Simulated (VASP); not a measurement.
# TiMo3 (Immm) in VASP: further runs

The runs below take TiMo3 through single point, with PBEsol, LDA.

Program: VASP 6.6.1. These are calculated values, not measurements. Logs are shortened: lines on timing, memory, paths and dates and some standing lists are left out, and cuts for length are marked.

### Step 1. The cell of the first run

It takes space group Immm (No. 71, orthorhombic). The conventional cell has a = 3.165 Å, b = 4.421 Å, c = 8.950 Å, α = 90.00°, β = 90.00°, γ = 90.00°. Within 3.6 Å of Mo (site symmetry mmm) lie 10 Mo at 2.69 to 3.19 Å and 4 Ti at 2.72 Å. Mo (site symmetry mm2) has 10 Mo at 2.69 to 3.19 Å and 4 Ti at 2.79 to 3.10 Å within 3.6 Å. Within 3.6 Å of Ti (site symmetry mmm) lie 12 Mo at 2.72 to 3.10 Å and 2 Ti at 3.17 Å.

### Step 2. Single point, PBEsol

Contents of INCAR:

```
PREC = Accurate
ENCUT = 520
EDIFF = 1E-7
ISMEAR = -1
SIGMA = 0.05
LREAL = False
LASPH = True
NELM = 100
ALGO = Fast
ISIF = 2
LWAVE = False
LCHARG = True
GGA = PS
LELF = True
LVHAR = True
NBANDS = 35
```

Contents of KPOINTS:

```
regular mesh
0
Gamma
  10 10 10
```

Contents of POSCAR:

```
TiMo3
1.0
   -1.5826049850      2.2105175900      4.4750759100
    1.5826049850     -2.2105175900      4.4750759100
    1.5826049850      2.2105175900     -4.4750759100
Mo Ti
3 1
Direct
    0.0000000000      0.5000000000      0.5000000000
    0.2434091200      0.2434091200      0.0000000000
    0.7565908800      0.7565908800      0.0000000000
    0.5000000000      0.0000000000      0.5000000000
```

Potentials or basis: VASP PAW PBE potentials, release 64 (Mo_sv, Ti_sv).

Launch:

```
$ cat potpaw_PBE.64/Mo_sv/POTCAR potpaw_PBE.64/Ti_sv/POTCAR > POTCAR
$ mpirun -np 1 vasp_std > vasp.out
```

OUTCAR:

```text
PREC = Accurate
   ENCUT = 520
   EDIFF = 1E-7
   ISMEAR = -1
   LREAL = False
   LASPH = True
   NELM = 100
   ISIF = 2
   GGA = PS

 ion  position               nearest neighbor table
   1  0.000  0.500  0.500-   2 2.69   3 2.69   2 2.69   3 2.69   4 2.72   4 2.72   4 2.72   4 2.72
                             2 3.19   3 3.19   2 3.19   3 3.19
   2  0.243  0.243  0.000-   1 2.69   1 2.69   3 2.72   3 2.72   3 2.72   3 2.72   4 2.79   4 2.79
                             4 3.10   4 3.10   1 3.19   1 3.19
   3  0.757  0.757  0.000-   1 2.69   1 2.69   2 2.72   2 2.72   2 2.72   2 2.72   4 2.79   4 2.79
                             4 3.10   4 3.10   1 3.19   1 3.19
   4  0.500  0.000  0.500-   1 2.72   1 2.72   1 2.72   1 2.72   3 2.79   2 2.79   2 2.79   3 2.79
                             2 3.10   2 3.10   3 3.10   3 3.10

  LATTYP: Found a body centered orthorhombic cell.
 ALAT       =     3.1652099700
 B/A-ratio  =     1.3967588950
 C/A-ratio  =     2.8276644851

  Lattice vectors:

 A1 = (  -1.5826049850,   2.2105175900,   4.4750759100)
 A2 = (   1.5826049850,  -2.2105175900,   4.4750759100)
 A3 = (   1.5826049850,   2.2105175900,  -4.4750759100)

Analysis of symmetry for initial positions (statically):
=====================================================================
 Subroutine PRICEL returns:
 Original cell was already a primitive cell.

 Routine SETGRP: Setting up the symmetry group for a
 body centered orthorhombic supercell.

 Subroutine GETGRP returns: Found  8 space group operations
 (whereof  8 operations were pure point group operations)
 out of a pool of  8 trial point group operations.

The static configuration has the point symmetry D_2h.

Analysis of symmetry for dynamics (positions and initial velocities):
=====================================================================
 Subroutine PRICEL returns:
 Original cell was already a primitive cell.

 Routine SETGRP: Setting up the symmetry group for a
 body centered orthorhombic supercell.

 Subroutine GETGRP returns: Found  8 space group operations
 (whereof  8 operations were pure point group operations)
 out of a pool of  8 trial point group operations.

The dynamic configuration has the point symmetry D_2h.

 Subroutine INISYM returns: Found  8 space group operations
 (whereof  8 operations are pure point group operations),
 and found     1 'primitive' translations

----------------------------------------------------------------------------------------

                                     Primitive cell

  volume of cell :      62.6220

  direct lattice vectors                    reciprocal lattice vectors
    -1.582604985  2.210517590  4.475075910     0.000000000  0.226191369  0.111729948
     1.582604985 -2.210517590  4.475075910     0.315934807  0.000000000  0.111729948
     1.582604985  2.210517590 -4.475075910     0.315934807  0.226191369  0.000000000

  length of vectors
     5.236156124  5.236156124  5.236156124     0.252281820  0.335109510  0.388558023

  position of ions in fractional coordinates (direct lattice)
     0.000000000  0.500000000  0.500000000
     0.243409120  0.243409120  0.000000000
     0.756590880  0.756590880  0.000000000
     0.500000000  0.000000000  0.500000000

  ion indices of the primitive-cell ions
   primitive index   ion index
                 1           1
                 2           2
                 3           3
                 4           4

----------------------------------------------------------------------------------------

 KPOINTS: regular mesh

Automatic generation of k-mesh.
 Grid dimensions read from file:
 generate k-points for:   10   10   10

 Generating k-lattice:

  Cartesian coordinates                     Fractional coordinates (reciprocal lattice)
     0.000000000  0.022619137  0.011172995     0.100000000  0.000000000 -0.000000000
     0.031593481  0.000000000  0.011172995    -0.000000000  0.100000000  0.000000000
     0.031593481  0.022619137  0.000000000    -0.000000000  0.000000000  0.100000000

  Length of vectors
     0.025228182  0.033510951  0.038855802

  Shift w.r.t. Gamma in fractional coordinates (k-lattice)
     0.000000000  0.000000000  0.000000000

 Subroutine IBZKPT returns following result:
 ===========================================

 Found    171 irreducible k-points:

 Following reciprocal coordinates:
            Coordinates               Weight
  0.000000  0.000000  0.000000      1.000000
  0.100000 -0.000000  0.000000      4.000000
  0.200000 -0.000000  0.000000      4.000000
  0.300000  0.000000  0.000000      4.000000
  0.400000 -0.000000  0.000000      4.000000
  0.500000 -0.000000  0.000000      2.000000
[... 16 lines left out ...]
 -0.400000  0.200000 -0.000000      8.000000
 -0.300000  0.200000  0.000000      8.000000
 [... further k-points ...]
   k-points           NKPTS =    171   k-points in BZ     NKDIM =    171   number of bands    NBANDS=     35
   number of dos      NEDOS =    301   number of ions     NIONS =      4
   total plane-waves  NPLWV =  64000
   dimension x,y,z NGX =    40 NGY =   40 NGZ =   40
   dimension x,y,z NGXF=    80 NGYF=   80 NGZF=   80
   ions per type =               3   1
   NGX,Y,Z   is equivalent  to a cutoff of  12.70, 12.70, 12.70 a.u.
   NGXF,Y,Z  is equivalent  to a cutoff of  25.40, 25.40, 25.40 a.u.
 SYSTEM =  unknown system
   PREC   = accura    normal or accurate (medium, high low for compatibility)
   ISTART =      0    job   : 0-new  1-cont  2-samecut
   ICHARG =      2    charge: 1-file 2-atom 10-const
   ISPIN  =      1    spin polarized calculation?
   LNONCOLLINEAR =      F non collinear calculations
   LSORBIT =      F    spin-orbit coupling
   LASPH  =      T    aspherical Exc in radial PAW
   ENCUT  =  520.0 eV  38.22 Ry    6.18 a.u.   9.74  9.74  9.74*2*pi/ulx,y,z
   NELM   =    100;   NELMIN=  2; NELMDL= -5     # of ELM steps
   EDIFF  = 0.1E-06   stopping-criterion for ELM
   LREAL  =      F    real-space projection
   EDIFFG = 0.1E-05   stopping-criterion for IOM
   NSW    =      0    number of steps for IOM
   IBRION =     -1    ionic relax: 0-MD 1-quasi-New 2-CG
   NFREE  =      0    steps in history (QN), initial steepest desc. (CG)
   ISIF   =      2    stress and relaxation
   ISYM   =      2    0-nonsym 1-usesym 2-fastsym
   POTIM  = 0.5000    time-step for ionic-motion
   TEBEG  =    0.0;   TEEND  =   0.0 temperature during run
   PSTRESS=    0.0 pullay stress
   NELECT =      54.0000    total number of electrons
   NUPDOWN=      -1.0000    fix difference up-down
   EMIN   =  10.00;   EMAX   =-10.00  energy-range for DOS
   EFERMI =   0.00;   METHOD = LEGACY
   ISMEAR =    -1;   SIGMA  =   0.05  broadening in eV -4-tet -1-fermi 0-gaus
   EFERMI_NEDOS =   21; number of points for ismear=-14 and -15
   IALGO  =     68    algorithm
   IMIX   =      4    mixing-type and parameters
     AMIX     =   0.40;   BMIX     =  1.00
     AMIX_MAG =   1.60;   BMIX_MAG =  1.00
  volume/ion in A,a.u.               =      15.66       105.65
  Fermi-wavevector in a.u.,A,eV,Ry     =   1.558226  2.944620 33.035875  2.428068
  Thomas-Fermi vector in A             =   2.661761
   LORBIT       =      0    0 simple, 1 ext, 2 COOP (PROOUT), +10 PAW based schemes
   GGA     = PS    functional components
   LHFCALC =     F    Hartree Fock is set to
   AEXX    =    0.0000 exact exchange contribution
   IVDW    =     0    specifies the selected vdW correction
   LEPSILON=     F    determine dielectric tensor
   LRPA    =     F    only Hartree local field effects (RPA)
 non-spin polarized calculation
 RMM-DIIS sequential band-by-band and
  energy-cutoff  :      520.00
  volume of cell :       62.62
 maximum number of plane-waves:      1708
   NGX = 19   NGY = 19   NGZ = 19

 number of electron      54.0000002 magnetization

 Free energy of the ion-electron system (eV)
  ---------------------------------------------------
  ext. energy  EPLUGINS =         0.00000000
  ---------------------------------------------------
  free energy    TOTEN  =       -44.24887824 eV

  energy without entropy =      -44.22767819  energy(sigma->0) =      -44.23827821

 E-fermi :  11.2311     XC(G=0): -13.1759

 val. band max:       11.2281287893   @ k =   0.4000  -0.2000   0.1000
 cond. band min:      11.2347846749   @ k =  -0.4000  -0.3000   0.2000
 fundamental gap:      0.0066558855
 Fermi energy:        11.2310768295

 k-point     1 :       0.0000    0.0000    0.0000
  band No.  band energies     occupation
      1     -49.3756      2.00000
      2     -49.1090      2.00000
      3     -48.9843      2.00000
      4     -44.9050      2.00000
      5     -23.9771      2.00000
      6     -23.9255      2.00000
[... 27 lines left out ...]
     34      13.9772      0.00000
     35      14.3587      0.00000

 k-point     2 :       0.1000   -0.0000    0.0000
  band No.  band energies     occupation
      1     -49.3693      2.00000
      2     -49.1159      2.00000
      3     -48.9836      2.00000
      4     -44.9054      2.00000
      5     -23.9517      2.00000
      6     -23.9122      2.00000
[... 27 lines left out ...]
     34      13.8452      0.00000
     35      14.9475      0.00000

 k-point     3 :       0.2000   -0.0000    0.0000
  band No.  band energies     occupation
      1     -49.3513      2.00000
      2     -49.1356      2.00000
      3     -48.9822      2.00000
      4     -44.9064      2.00000
      5     -23.8815      2.00000
      6     -23.8707      2.00000
[... 27 lines left out ...]
     34      13.8108      0.00000
     35      15.1404      0.00000
[... 723 lines left out ...]
 k-point    23 :      -0.4000    0.2000   -0.0000
  band No.  band energies     occupation
      1     -49.2721      2.00000
      2     -49.1927      2.00000
      3     -48.9837      2.00000
      4     -44.9035      2.00000
      5     -23.8645      2.00000
      6     -23.6821      2.00000
[... 27 lines left out ...]
     34      13.8018      0.00000
     35      14.5903      0.00000

 k-point    24 :      -0.3000    0.2000    0.0000
  band No.  band energies     occupation
      1     -49.2996      2.00000
      2     -49.1648      2.00000
      3     -48.9840      2.00000
      4     -44.9027      2.00000
      5     -23.9093      2.00000
      6     -23.7227      2.00000
[... 27 lines left out ...]
     34      13.7525      0.00000
     35      14.6735      0.00000

 [... further k-points ...]

------------------------ aborting loop because EDIFF is reached ----------------------------------------

  FORCE on cell =-STRESS in cart. coord.  units (eV):
  Direction    XX          YY          ZZ          XY          YZ          ZX
  --------------------------------------------------------------------------------------
  -------------------------------------------------------------------------------------
  Total       -2.2328280     -1.8988721     -2.0367668     -0.0000000      0.0000000      0.0000000
  in kB      -57.1266746    -48.5824486    -52.1104688     -0.0000000      0.0000000      0.0000000
  external PRESSURE =     -52.6065307 kB  Pullay stress =       0.0000000 kB

 VOLUME and BASIS-vectors are now :
 -----------------------------------------------------------------------------
  energy-cutoff  :      520.00
  volume of cell :       62.62
      direct lattice vectors                 reciprocal lattice vectors
    -1.582604985  2.210517590  4.475075910     0.000000000  0.226191369  0.111729948
     1.582604985 -2.210517590  4.475075910     0.315934807  0.000000000  0.111729948
     1.582604985  2.210517590 -4.475075910     0.315934807  0.226191369  0.000000000

 POSITION                                       TOTAL-FORCE (eV/Angst)
 -----------------------------------------------------------------------------------
      1.58260      0.00000      0.00000        -0.000000     -0.000000     -0.000000
      0.00000      0.00000      2.17855         0.000000     -0.000000      0.039563
      0.00000      0.00000      6.77160         0.000000      0.000000     -0.039563
      0.00000      2.21052      0.00000        -0.000000     -0.000000      0.000000
 -----------------------------------------------------------------------------------
    total drift:                                0.000000     -0.000000     -0.000000

  FREE ENERGIE OF THE ION-ELECTRON SYSTEM (eV)
  ---------------------------------------------------
  free  energy   TOTEN  =       -44.2488782397 eV

  energy  without entropy=      -44.2276781893  energy(sigma->0) =      -44.23827821
```

It took 49 min on 1 thread of Intel Xeon 8259CL, shared host; peak memory 0.48 GiB.

Results:

```yaml
Free_energy: -44.2489 eV
Pressure: -5.3 GPa
Largest_force: 0.040 eV/Å
Band_gap_on_the_k_mesh: zero (bands 27 and 28 overlap by 2.38 eV)
```

Forces in eV/Å, atoms in the order of the input:
```
Mo   0.000  0.000  0.000
Mo   0.000  0.000  0.040
Mo   0.000  0.000 -0.040
Ti   0.000  0.000  0.000
```

Levels at points of the mesh, in eV from the Fermi level:
```tsv
k point	band 25	band 26	band 27	band 28	band 29	band 30
(0.00, 0.00, 0.00)	-0.42	-0.32	-0.30	0.69	0.88	1.52
(0.50, 0.00, 0.00)	-0.55	-0.51	-0.17	0.39	0.70	0.83
(0.00, 0.50, 0.00)	-1.36	-1.11	-1.03	0.25	0.93	1.23
(0.50, 0.50, 0.00)	-1.33	-0.54	1.71	1.82	2.14	2.27
(0.50, 0.50, 0.50)	-1.00	-0.37	1.59	1.72	2.05	2.20
```

Caveat: the cell stands under tension; the PAW data sets were made with another functional, which shifts forces and pressure a little.

(Part 1 of 2 ends here.)
